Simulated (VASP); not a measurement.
**Which native defect does Sb2Pt (Geversite) form most easily?**

Which native defect is cheapest in Sb2Pt (Geversite), and how does that change with the growth condition? The start is a cell from a database of measured crystal structures.

Main program and level: VASP 6.6.1; PBEsol; plane waves and PAW (Pt, Sb), in the first sound run; inputs show where later runs differ.

This is a report of a sequence of runs, with most program output left out.

### 1. The host crystal

Symmetry: Pa-3, No. 205, cubic system. Conventional cell: a = 6.442 Å, b = 6.442 Å, c = 6.442 Å, α = 90.00°, β = 90.00°, γ = 90.00°. Nearest to Pt lie 6 Sb at 2.67 Å. Nearest to Sb lie 3 Pt at 2.67 Å and 1 Sb at 2.78 Å. Farther neighbours are not listed.

Structure file:

```cif
data_structure
_symmetry_space_group_name_H-M 'P 1'
_symmetry_Int_Tables_number 1
_cell_length_a 6.4423
_cell_length_b 6.4423
_cell_length_c 6.4423
_cell_angle_alpha 90.000
_cell_angle_beta 90.000
_cell_angle_gamma 90.000
_cell_volume 267.38
loop_
_atom_site_label
_atom_site_type_symbol
_atom_site_fract_x
_atom_site_fract_y
_atom_site_fract_z
_atom_site_occupancy
Pt1 Pt 0.00000 0.50000 0.50000 1
Pt2 Pt 0.50000 0.50000 0.00000 1
Pt3 Pt 0.50000 0.00000 0.50000 1
Pt4 Pt 0.00000 0.00000 0.00000 1
Sb5 Sb 0.37530 0.12470 0.87530 1
Sb6 Sb 0.12470 0.87530 0.37530 1
Sb7 Sb 0.87530 0.37530 0.12470 1
Sb8 Sb 0.62470 0.62470 0.62470 1
Sb9 Sb 0.62470 0.87530 0.12470 1
Sb10 Sb 0.87530 0.12470 0.62470 1
Sb11 Sb 0.12470 0.62470 0.87530 1
Sb12 Sb 0.37530 0.37530 0.37530 1
```

### 2. Relaxing the host crystal

First cell and atoms are relaxed at a raised cutoff, so that later runs start from this functional's own cell.

Input file INCAR:

```
SYSTEM = Sb2Pt
PREC = Normal
ENCUT = 350
EDIFF = 1E-05
NELM = 120
ISMEAR = 0
SIGMA = 0.05
LREAL = Auto
ALGO = Fast
GGA = PS
NBANDS = 52
LASPH = .TRUE.
LORBIT = 11
LWAVE = .FALSE.
LCHARG = .FALSE.
KPAR = 2
NCORE = 4
IBRION = 2
NSW = 40
ISIF = 3
EDIFFG = -0.03
POTIM = 0.4
```

Input file POSCAR:

```
Sb2Pt
1.0
    6.4423000000      0.0000000000      0.0000000000
    0.0000000000      6.4423000000      0.0000000000
    0.0000000000      0.0000000000      6.4423000000
Pt Sb
4 8
Direct
    0.0000000000      0.5000000000      0.5000000000
    0.5000000000      0.5000000000      0.0000000000
    0.5000000000      0.0000000000      0.5000000000
    0.0000000000      0.0000000000      0.0000000000
    0.3753000000      0.1247000000      0.8753000000
    0.1247000000      0.8753000000      0.3753000000
    0.8753000000      0.3753000000      0.1247000000
    0.6247000000      0.6247000000      0.6247000000
    0.6247000000      0.8753000000      0.1247000000
    0.8753000000      0.1247000000      0.6247000000
    0.1247000000      0.6247000000      0.8753000000
    0.3753000000      0.3753000000      0.3753000000
```

Input file KPOINTS:

```
Automatic mesh
0
Gamma
3 3 3
0 0 0
```

Potentials, in the order of the species: Pt and Sb (PBE family, release 64).

Started as:

```console
$ mpirun -np 8 vasp_std
```

It took 9.6 s on 8 MPI ranks of AMD EPYC 9R45, shared host; peak memory 0.97 GiB.

The k-mesh is coarse for a metal. The PAW data sets were made with PBE, which is usual practice but a small mismatch for other functionals. The run keeps the 24 symmetry operations of its start, so it cannot find a distortion of lower symmetry.

The steps of the relaxation:

```tsv
step	energy less that of the first step (eV)	largest force (eV/Å)	pressure (GPa)	volume (Å³)
1	0.0000	0.1105	1.02	267.38
2	-0.0024	0.0659	-0.94	271.81
3	-0.0089	0.0857	-0.09	269.71
4	-0.0104	0.0255	-0.06	269.61
```

```tsv
conventional cell, symmetrised	before	after	change
a (Å)	6.442	6.460	+0.3 %
b (Å)	6.442	6.460	+0.3 %
c (Å)	6.442	6.460	+0.3 %
volume (Å³/atom)	22.28	22.47	+0.8 %
```

Final coordinates:

```xyz
12
Lattice="6.4602 0.0000 0.0000 0.0000 6.4602 0.0000 0.0000 0.0000 6.4602" Properties=species:S:1:pos:R:3 pbc="T T T"
Pt    0.0000    3.2301    3.2301
Pt    3.2301    3.2301    0.0000
Pt    3.2301    0.0000    3.2301
Pt    0.0000    0.0000    0.0000
Sb    2.4213    0.8088    5.6514
Sb    0.8088    5.6514    2.4213
Sb    5.6514    2.4213    0.8088
Sb    4.0389    4.0389    4.0389
Sb    4.0389    5.6514    0.8088
Sb    5.6514    0.8088    4.0389
Sb    0.8088    4.0389    5.6514
Sb    2.4213    2.4213    2.4213
```

Numbers from this step:

```
electronic cycles       : 34
electrons               : 80
free energy (TOTEN)     : -70.2005 eV
energy at zero smearing : -70.1951 eV
Fermi energy            : 9.106 eV
metallic                : yes
```

The run ended after 4 ionic steps, 0.010 eV below its first step, once forces and stress met EDIFFG = -0.03.

### 3. The perfect supercell

System of this step: Sb2Pt (Geversite). The cell holds 48 atoms: 16 Pt and 32 Sb. Its edges and angles: a = 11.189 Å, b = 11.189 Å, c = 11.189 Å, α = 109.5°, β = 109.5°, γ = 109.5°. It derives from Sb2Pt (Geversite).

The same cell, mesh and cutoff without the defect give the energy to subtract and, in a gapped host, the band edges to count from, so that most errors cancel.

Input file INCAR:

```
SYSTEM = Sb2Pt
PREC = Normal
ENCUT = 300
EDIFF = 1E-05
NELM = 120
ISMEAR = 1
SIGMA = 0.2
LREAL = Auto
ALGO = Fast
GGA = PS
NBANDS = 200
LASPH = .TRUE.
LORBIT = 11
LWAVE = .FALSE.
LCHARG = .FALSE.
KPAR = 4
NCORE = 2
```

Input file POSCAR:

```
Sb2Pt
1.0
   -6.4602121530      6.4602121530      6.4602121530
    6.4602121530     -6.4602121530      6.4602121530
    6.4602121530      6.4602121530     -6.4602121530
Pt Sb
16 32
Direct
    0.5000000000      0.2500000000      0.2500000000
    0.0000000000      0.7500000000      0.2500000000
    0.0000000000      0.2500000000      0.7500000000
    0.5000000000      0.7500000000      0.7500000000
    0.2500000000      0.2500000000      0.5000000000
    0.7500000000      0.7500000000      0.5000000000
    0.7500000000      0.2500000000      0.0000000000
    0.2500000000      0.7500000000      0.0000000000
    0.2500000000      0.5000000000      0.2500000000
    0.7500000000      0.0000000000      0.2500000000
    0.7500000000      0.5000000000      0.7500000000
    0.2500000000      0.0000000000      0.7500000000
    0.0000000000      0.0000000000      0.0000000000
    0.5000000000      0.5000000000      0.0000000000
    0.5000000000      0.0000000000      0.5000000000
    0.0000000000      0.5000000000      0.5000000000
    0.5000000000      0.6248077904      0.2500000000
    0.0000000000      0.1248077904      0.2500000000
    0.0000000000      0.6248077904      0.7500000000
    0.5000000000      0.1248077904      0.7500000000
    0.6248077904      0.2500000000      0.5000000000
    0.1248077904      0.7500000000      0.5000000000
    0.1248077904      0.2500000000      0.0000000000
    0.6248077904      0.7500000000      0.0000000000
    0.2500000000      0.5000000000      0.6248077904
    0.7500000000      0.0000000000      0.6248077904
    0.7500000000      0.5000000000      0.1248077904
    0.2500000000      0.0000000000      0.1248077904
    0.6251922096      0.6251922096      0.6251922096
    0.1251922096      0.1251922096      0.6251922096
    0.1251922096      0.6251922096      0.1251922096
    0.6251922096      0.1251922096      0.1251922096
    0.5000000000      0.3751922096      0.7500000000
    0.0000000000      0.8751922096      0.7500000000
    0.0000000000      0.3751922096      0.2500000000
    0.5000000000      0.8751922096      0.2500000000
    0.3751922096      0.7500000000      0.5000000000
    0.8751922096      0.2500000000      0.5000000000
    0.8751922096      0.7500000000      0.0000000000
    0.3751922096      0.2500000000      0.0000000000
    0.7500000000      0.5000000000      0.3751922096
    0.2500000000      0.0000000000      0.3751922096
    0.2500000000      0.5000000000      0.8751922096
    0.7500000000      0.0000000000      0.8751922096
    0.3748077904      0.3748077904      0.3748077904
    0.8748077904      0.8748077904      0.3748077904
    0.8748077904      0.3748077904      0.8748077904
    0.3748077904      0.8748077904      0.8748077904
```

KPOINTS is that of step 2.

Started as:

```console
$ mpirun -np 8 vasp_std
```

Run time: 38 s. Hardware: 8 MPI ranks; peak memory 2.5 GiB; 4.9 min of CPU time.

Numbers from this step:

- electronic cycles: 15
- electrons: 320
- free energy (TOTEN): -281.6997 eV
- energy at zero smearing: -281.7025 eV
- Fermi energy: 9.133 eV

The host is treated as a metal, as its relaxation found a gap under 0.3 eV or none, and only the neutral defect is run.

### 4. Reference Pt

This step: PBEsol; plane waves and PAW (Pt) (VASP 6.6.1).

System of this step: Pt. The structure is cubic, space group Fm-3m (No. 225). The conventional cell has a = 3.920 Å, b = 3.920 Å, c = 3.920 Å, α = 90.00°, β = 90.00°, γ = 90.00°. Pt has 12 Pt at 2.77 Å nearest.

The reference for Pt is its crystal, relaxed at the cutoff of the large cell.

Input file INCAR:

```
SYSTEM = Pt
PREC = Normal
ENCUT = 300
EDIFF = 1E-05
NELM = 120
ISMEAR = 1
SIGMA = 0.1
LREAL = Auto
ALGO = Fast
GGA = PS
NBANDS = 11
LASPH = .TRUE.
LORBIT = 11
LWAVE = .FALSE.
LCHARG = .FALSE.
KPAR = 8
IBRION = 2
NSW = 25
ISIF = 3
EDIFFG = -0.02
POTIM = 0.4
```

Input file POSCAR:

```
Pt
1.0
    0.0000000000      1.9600000000      1.9600000000
    1.9600000000      0.0000000000      1.9600000000
    1.9600000000      1.9600000000      0.0000000000
Pt
1
Direct
    0.0000000000      0.0000000000      0.0000000000
```

Input file KPOINTS:

```
Automatic mesh
0
Gamma
12 12 12
0 0 0
```

Potentials, in the order of the species: Pt (PBE family, release 64).

Started as:

```console
$ mpirun -np 8 vasp_std
```

The job ended after 3 s (8 MPI ranks; peak memory 0.69 GiB).

The run keeps the 48 symmetry operations of its start, so it cannot find a distortion of lower symmetry.

The steps of the relaxation:

```tsv
step	energy less that of the first step (eV)	largest force (eV/Å)	pressure (GPa)	volume (Å³)
1	0.0000	0.0000	-1.30	15.06
2	0.0010	0.0000	2.67	14.85
3	-0.0002	0.0000	-0.01	14.99
```

```tsv
conventional cell, symmetrised	before	after	change
a (Å)	3.920	3.914	-0.1 %
b (Å)	3.920	3.914	-0.1 %
c (Å)	3.920	3.914	-0.1 %
volume (Å³/atom)	15.06	14.99	-0.4 %
```

The relaxed structure:

```xyz
1
Lattice="0.0000 1.9571 1.9571 1.9571 0.0000 1.9571 1.9571 1.9571 0.0000" Properties=species:S:1:pos:R:3 pbc="T T T"
Pt    0.0000    0.0000    0.0000
```

Numbers from this step:

- electronic cycles: 21
- electrons: 10
- free energy (TOTEN): -6.972 eV
- energy at zero smearing: -6.972 eV
- Fermi energy: 11.24 eV

The run ended after 3 ionic steps, 0.000 eV below its first step, once forces and stress met EDIFFG = -0.02.

Energy at zero smearing: -6.97150 eV.

### 5. Reference Sb

This step: PBEsol; plane waves and PAW (Sb) (VASP 6.6.1).

System of this step: Sb. Symmetry: R-3m, No. 166, trigonal system. Conventional cell: a = 4.345 Å, b = 4.345 Å, c = 11.243 Å, α = 90.00°, β = 90.00°, γ = 120.00°. Nearest to Sb lie 3 Sb at 2.92 Å.

The reference for Sb is its crystal, relaxed at the cutoff of the large cell.

Input file INCAR:

```
SYSTEM = Sb
PREC = Normal
ENCUT = 300
EDIFF = 1E-05
NELM = 120
ISMEAR = 0
SIGMA = 0.1
LREAL = Auto
ALGO = Fast
GGA = PS
NBANDS = 11
LORBIT = 11
LWAVE = .FALSE.
LCHARG = .FALSE.
KPAR = 8
LASPH = .TRUE.
IBRION = 2
NSW = 25
ISIF = 3
EDIFFG = -0.02
POTIM = 0.4
```

Input file POSCAR:

```
Sb
1.0
    3.9521431270     -2.1727090702      0.0000000000
    3.9521431270      2.1727090702      0.0000000000
    2.7576862078      0.0000000000      3.5686505544
Sb
2
Direct
    0.7670000000      0.7670000000      0.7670000000
    0.2330000000      0.2330000000      0.2330000000
```

Input file KPOINTS:

```
Automatic mesh
0
Gamma
8 8 8
0 0 0
```

PAW data sets: Sb (PBE family, release 64).

Started as:

```console
$ mpirun -np 8 vasp_std
```

Elapsed: 8 s, on 8 MPI ranks; peak memory 0.92 GiB; 57 s of CPU time.

The run keeps the 12 symmetry operations of its start, so it cannot find a distortion of lower symmetry.

Relaxation path:

```tsv
step	energy less that of the first step (eV)	largest force (eV/Å)	pressure (GPa)	volume (Å³)
1	0.0000	0.1687	-0.56	61.29
2	-0.0032	0.1478	0.09	60.52
3	-0.0036	0.1269	0.33	60.17
4	-0.0053	0.0273	0.06	60.30
5	-0.0054	0.0020	-0.02	60.33
6	-0.0054	0.0048	-0.04	60.33
7	-0.0054	0.0074	-0.05	60.34
8	-0.0055	0.0059	-0.01	60.27
```

```tsv
conventional cell, symmetrised	before	after	change
a (Å)	4.345	4.331	-0.3 %
b (Å)	4.345	4.331	-0.3 %
c (Å)	11.243	11.129	-1.0 %
volume (Å³/atom)	30.64	30.13	-1.7 %
```

The atoms that moved most (Å, as changes of fractional coordinates times the final cell):

```tsv
atom	dx	dy	dz	length
Sb1	-0.020	0.000	-0.007	0.021
Sb2	0.020	0.000	0.007	0.021
```

The relaxed structure:

```
Sb
1.0
     3.91473   -2.16560   -0.00819
     3.91473    2.16560   -0.00819
     2.72418    0.00000    3.54878
Sb
2
Direct
  0.76513 0.76513 0.76513
  0.23487 0.23487 0.23487
```

This step gave:

```yaml
electronic_cycles: 32
free_energy_toten: -9.122 eV
energy_at_zero_smearing: -9.121 eV
fermi_energy: 7.175 eV
```

The run ended after 8 ionic steps, 0.006 eV below its first step, once forces and stress met EDIFFG = -0.02.

Energy at zero smearing: -9.12087 eV.

### 6. The defect cell, 47 atoms, defect Pt vacancy

This step: PBEsol; plane waves and PAW (Pt, Sb) (VASP 6.6.1).

System of this step: Sb32Pt15 (Geversite). The cell holds 47 atoms: 15 Pt and 32 Sb. Its edges and angles: a = 11.189 Å, b = 11.189 Å, c = 11.189 Å, α = 109.5°, β = 109.5°, γ = 109.5°. It derives from Sb2Pt (Geversite). Nearest the centre at fractional (0.500, 0.250, 0.250): Sb20 at 2.68 Å, Sb27 at 2.68 Å, Sb44 at 2.68 Å, Sb40 at 2.68 Å, Sb39 at 2.68 Å, Sb31 at 2.68 Å, Sb16 at 4.19 Å, Sb35 at 4.19 Å.

The host is treated as a metal, since its gap is under 0.3 eV or closed. The run keeps 6 symmetry operations, which cuts the number of k-points but bars distortions that break them. The atoms relax at the host's fixed cell.

Input file INCAR:

```
SYSTEM = Sb32Pt15
PREC = Normal
ENCUT = 300
EDIFF = 1E-05
NELM = 120
ISMEAR = 1
SIGMA = 0.2
LREAL = Auto
ALGO = Fast
GGA = PS
NBANDS = 192
LASPH = .TRUE.
LORBIT = 11
LWAVE = .FALSE.
LCHARG = .TRUE.
KPAR = 4
NCORE = 2
IBRION = 2
NSW = 50
ISIF = 2
EDIFFG = -0.03
POTIM = 0.4
MAXMIX = 40
ISYM = 2
```

Input file POSCAR:

```
Sb32Pt15
1.0
   -6.4602121530      6.4602121530      6.4602121530
    6.4602121530     -6.4602121530      6.4602121530
    6.4602121530      6.4602121530     -6.4602121530
Pt Sb
15 32
Direct
    0.0000000000      0.7500000000      0.2500000000
    0.0000000000      0.2500000000      0.7500000000
    0.5000000000      0.7500000000      0.7500000000
    0.2500000000      0.2500000000      0.5000000000
    0.7500000000      0.7500000000      0.5000000000
    0.7500000000      0.2500000000      0.0000000000
    0.2500000000      0.7500000000      0.0000000000
    0.2500000000      0.5000000000      0.2500000000
    0.7500000000      0.0000000000      0.2500000000
    0.7500000000      0.5000000000      0.7500000000
    0.2500000000      0.0000000000      0.7500000000
    0.0000000000      0.0000000000      0.0000000000
    0.5000000000      0.5000000000      0.0000000000
    0.5000000000      0.0000000000      0.5000000000
    0.0000000000      0.5000000000      0.5000000000
    0.5000000000      0.6248077900      0.2500000000
    0.0000000000      0.1248077900      0.2500000000
    0.0000000000      0.6248077900      0.7500000000
    0.5000000000      0.1248077900      0.7500000000
    0.6248077900      0.2500000000      0.5000000000
    0.1248077900      0.7500000000      0.5000000000
    0.1248077900      0.2500000000      0.0000000000
    0.6248077900      0.7500000000      0.0000000000
    0.2500000000      0.5000000000      0.6248077900
    0.7500000000      0.0000000000      0.6248077900
    0.7500000000      0.5000000000      0.1248077900
    0.2500000000      0.0000000000      0.1248077900
    0.6251922100      0.6251922100      0.6251922100
    0.1251922100      0.1251922100      0.6251922100
    0.1251922100      0.6251922100      0.1251922100
    0.6251922100      0.1251922100      0.1251922100
    0.5000000000      0.3751922100      0.7500000000
    0.0000000000      0.8751922100      0.7500000000
    0.0000000000      0.3751922100      0.2500000000
    0.5000000000      0.8751922100      0.2500000000
    0.3751922100      0.7500000000      0.5000000000
    0.8751922100      0.2500000000      0.5000000000
    0.8751922100      0.7500000000      0.0000000000
    0.3751922100      0.2500000000      0.0000000000
    0.7500000000      0.5000000000      0.3751922100
    0.2500000000      0.0000000000      0.3751922100
    0.2500000000      0.5000000000      0.8751922100
    0.7500000000      0.0000000000      0.8751922100
    0.3748077900      0.3748077900      0.3748077900
    0.8748077900      0.8748077900      0.3748077900
    0.8748077900      0.3748077900      0.8748077900
    0.3748077900      0.8748077900      0.8748077900
```

Input file KPOINTS:

```
Automatic mesh
0
Gamma
3 3 3
0 0 0
```

Potentials, in the order of the species: Pt and Sb (PBE family, release 64).

Started as:

```console
$ mpirun -np 8 vasp_std
```

It took 8.2 min on 8 MPI ranks; peak memory 3.1 GiB.

The run keeps the 6 symmetry operations of its start, so it cannot find a distortion of lower symmetry.

Relaxation path:

```tsv
step	energy less that of the first step (eV)	largest force (eV/Å)
1	0.0000	0.6071
2	-0.0971	0.4672
3	-0.1777	0.2302
4	-0.1834	0.1925
5	-0.2272	0.1838
6	-0.2445	0.1780
7	-0.2403	0.2084
8	-0.2495	0.1886
9	-0.2694	0.0716
10	-0.2699	0.0874
11	-0.2746	0.0478
12	-0.2756	0.0315
13	-0.2755	0.0544
14	-0.2759	0.0372
15	-0.2768	0.0219
```

The atoms that moved most (Å):

```tsv
atom	dx	dy	dz	length
Sb31	0.120	-0.019	0.058	0.135
Sb27	0.019	-0.058	0.120	0.135
Sb40	-0.019	0.058	-0.120	0.135
Sb39	-0.058	0.120	-0.019	0.135
Sb44	-0.120	0.019	-0.058	0.135
Sb20	0.058	-0.120	0.019	0.135
Sb41	-0.020	-0.025	0.021	0.039
Sb47	0.021	0.020	0.025	0.039
```

This step gave:

| Item | Value |
| --- | --- |
| electronic cycles | 125 |
| electrons | 310 |
| free energy (TOTEN) | -271.4207 eV |
| energy at zero smearing | -271.4115 eV |
| Fermi energy | 8.760 eV |

Valence density in the ac plane at fractional y = 0.250, through the centre, with atoms of Pt and Sb within 0.45 Å of it. It is the smooth field of the valence electrons, not physical close to the nuclei.

Values in e/Å³, 13 rows by 16 columns, each cell a mean:
```
0.3 0.2 0.2 0.3 0.3 0.3 0.2 0.2 0.1 0.1 0.6 1.9 1.7 0.5 0.1 0.1
0.4 0.4 0.2 0.1 0.1 0.2 0.1 0.1 0.1 0.2 0.3 0.4 0.3 0.2 0.1 0.2
2.0 0.9 0.2 0.1 0.1 0.1 0.1 0.2 0.3 0.3 0.1 0.1 0.2 0.3 0.3 1.3
2.3 0.7 0.3 0.2 0.1 0.1 0.2 0.3 0.3 0.1 0.1 0.1 0.1 0.2 0.6 2.2
0.4 0.2 0.2 0.3 0.3 0.2 0.2 0.2 0.1 0.1 0.1 0.1 0.1 0.1 0.4 0.6
0.1 0.1 0.2 0.9 1.5 0.8 0.2 0.1 0.1 0.3 0.3 0.3 0.2 0.3 0.3 0.3
0.1 0.1 0.6 2.3 2.6 0.8 0.1 0.1 0.3 0.0 0.1 0.4 0.4 0.1 0.0 0.3
0.1 0.2 0.4 0.9 0.7 0.3 0.1 0.1 0.3 0.3 0.3 0.2 0.2 0.3 0.3 0.1
0.2 0.3 0.2 0.2 0.3 0.3 0.2 0.1 0.1 0.1 0.1 0.1 0.1 0.1 0.1 0.1
0.4 0.2 0.1 0.1 0.2 0.2 0.1 0.0 0.0 0.1 0.2 0.2 0.1 0.1 0.1 0.3
0.2 0.1 0.1 0.1 0.1 0.1 0.1 0.1 0.1 0.1 0.3 0.3 0.2 0.1 0.2 0.3
0.1 0.2 0.2 0.2 0.1 0.2 0.3 0.3 0.1 0.1 0.2 0.4 0.6 0.4 0.2 0.1
0.2 0.2 0.0 0.4 0.3 0.3 0.0 0.3 0.1 0.1 0.4 1.7 2.5 1.0 0.2 0.1
```
Columns run along a (11.2 Å), rows up along c (11.2 Å). Atoms in or near the plane, at fractional coordinates: Pt at (0.00, 0.75), Pt at (0.25, 0.50), Pt at (0.75, 0.00), Sb at (0.62, 0.50), Sb at (0.13, 0.00), Sb at (0.87, 0.50), Sb at (0.38, 0.00).

The run ended after 15 ionic steps, 0.277 eV below its first step, once the forces on the free atoms met EDIFFG = -0.03.

The 6 first neighbours (Sb) lie 2.68 Å from the site in the perfect crystal and 2.58 Å on average after the relaxation (-3.6 %).

### 7. Energies of this defect, 47 atoms, defect vacancy, element Pt

This step: point defect, PBEsol; plane waves and PAW (VASP 6.6.1).

This step runs nothing: it gathers the runs above.

Numbers from this step:

```
formation energy of the neutral defect : 3.319 eV
host formation enthalpy                : -0.5047 eV/atom
```

Formation energy:

```tsv
formation energy (eV)	largest move (Å)
3.32	0.1349
```

E_f is E(defect cell) less E(perfect cell), corrected for the atoms exchanged with their references.

References, in eV an atom: Pt -6.972 (crystal Fm-3m) and Sb -4.560 (crystal R-3m). They were run at the supercell's cutoff and functional, without U, and count each element from its own phase.

[end of part 1 of 2]

[Lines on the potential files, build, host, timing and source positions are cut from VASP's logs without a mark.]

[Logs are printed without paths, hosts, clocks, repeated set-up lines and the standing remarks that a program may print on its own settings, such as how far it seeks lower states.]

[Hosts, paths, dates, database ids (printed as entryN), source tags and the programs' standing remarks are cut or masked in the printed files.]

[Runs that stopped without an error message from VASP are left out.]

[In band tables of VASP the shares of atoms and orbitals are scaled to a sum of 1 inside the atoms' spheres.]
